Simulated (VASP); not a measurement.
Write the native input for VASP 6.6.1 that does the following.

| Item | Value |
| --- | --- |
| Task | relaxation of cell and atoms |
| Functional | HF |
| Potentials or basis | VASP PAW PBE potentials, release 64 (Sb, Y_sv) |
| Cutoff | 600 eV |
| k mesh | 4 × 4 × 4 |
| Occupations | fermi-dirac, width 0.05 eV |
| Spin | no spin polarisation |
| Grid for exact exchange (PRECFOCK) | Fast |
| Exchange at q = 0 | truncated |
| Further INCAR settings | ALGO = Normal; EDIFF = 1e-06; IBRION = 2; EDIFFG = -0.01; NSW = 60; ISIF = 3 |

The system is YSb.

```
Sb Y
1.0
     0.00000    3.09500    3.09500
     3.09500    0.00000    3.09500
     3.09500    3.09500    0.00000
Sb Y
1 1
Cartesian
  0.0000 0.0000 0.0000
  3.0950 3.0950 3.0950
```

The input as run:

POSCAR

```
YSb
1.0
    0.0000000000      3.0950000000      3.0950000000
    3.0950000000      0.0000000000      3.0950000000
    3.0950000000      3.0950000000      0.0000000000
Sb Y
1 1
Direct
    0.0000000000      0.0000000000      0.0000000000
    0.5000000000      0.5000000000      0.5000000000
```

INCAR.step1

```
SYSTEM = YSb
ALGO     = Normal         ! electronic algorithm
EDIFF    = 1E-5           ! SCF threshold, eV
ENCUT    = 600            ! plane-wave cutoff, eV
GGA      = PE             ! functional
ISMEAR   = -1             ! smearing method
LASPH    = .TRUE.         ! aspherical terms in the spheres
LCHARG   = .FALSE.        ! write CHGCAR
LREAL    = .FALSE.        ! projectors in reciprocal space
LWAVE    = .TRUE.         ! write WAVECAR
NELM     = 60             ! most SCF steps
PREC     = Accurate       ! precision mode
SIGMA    = 0.05           ! smearing width, eV
```

INCAR.step2

```
SYSTEM = YSb
AEXX     = 1.0            ! exact-exchange fraction
AGGAC    = 0.0          
ALDAC    = 0.0          
ALGO     = Normal         ! electronic algorithm
EDIFF    = 1E-6           ! SCF threshold, eV
EDIFFG   = -0.01          ! ionic threshold
ENCUT    = 600            ! plane-wave cutoff, eV
GGA      = PE             ! functional
HFRCUT   = -1           
IBRION   = 2              ! ionic algorithm
ISIF     = 3              ! what is computed and relaxed
ISMEAR   = -1             ! smearing method
ISTART   = 1            
LASPH    = .TRUE.         ! aspherical terms in the spheres
LCHARG   = .FALSE.        ! write CHGCAR
LHFCALC  = .TRUE.         ! exact exchange
LREAL    = .FALSE.        ! projectors in reciprocal space
LWAVE    = .FALSE.        ! write WAVECAR
NELM     = 60             ! most SCF steps
NSW      = 60             ! ionic steps
PREC     = Accurate       ! precision mode
PRECFOCK = Fast         
SIGMA    = 0.05           ! smearing width, eV
```

KPOINTS

```
k-points
0
G
  4 4 4
  0 0 0
```

Potentials or basis: VASP PAW PBE potentials, release 64 (Sb, Y_sv).

Launch:

```console
$ cat potpaw_PBE.64/Sb/POTCAR potpaw_PBE.64/Y_sv/POTCAR > POTCAR
$ cp INCAR.step1 INCAR
$ mpirun -np 1 vasp_std > vasp.out
$ cp INCAR.step2 INCAR
$ mpirun -np 1 vasp_std > vasp.out
```

It gave:

| Property | Result |
| --- | --- |
| Relaxed volume | 25.12 Å³/atom |
| Relaxed cell | a = 4.142 Å, b = 4.142 Å, c = 4.142 Å, α = 60.00°, β = 60.00°, γ = 60.00° |
| Space group after relaxing (to 0.05 Å) | Fm-3m (No. 225) |
| Energy gained by relaxing | 198.8 meV/atom |
| Ionic steps | 7 |
| Pressure after relaxing | 0.1 GPa |
| Band gap on the k mesh | 8.66 eV, indirect (least direct gap 9.98 eV) |

Caveat: the k mesh is coarse (spacing up to 0.44 Å⁻¹), so the values aren't converged, least of all with exact exchange; the volume moved by over 15 % at a fixed basis, so the end points are rough; the PAW data sets were made with another functional, which shifts forces and pressure a little; spin-orbit coupling is left out, which moves the levels of the heavy elements; the volume moved by -15 % from the deposited cell, more than functionals usually miss.

Wall time 19 min on 1 thread of Intel(R) Xeon(R) 6975P-C (Granite Rapids) (shared host), peak memory 0.23 GiB.
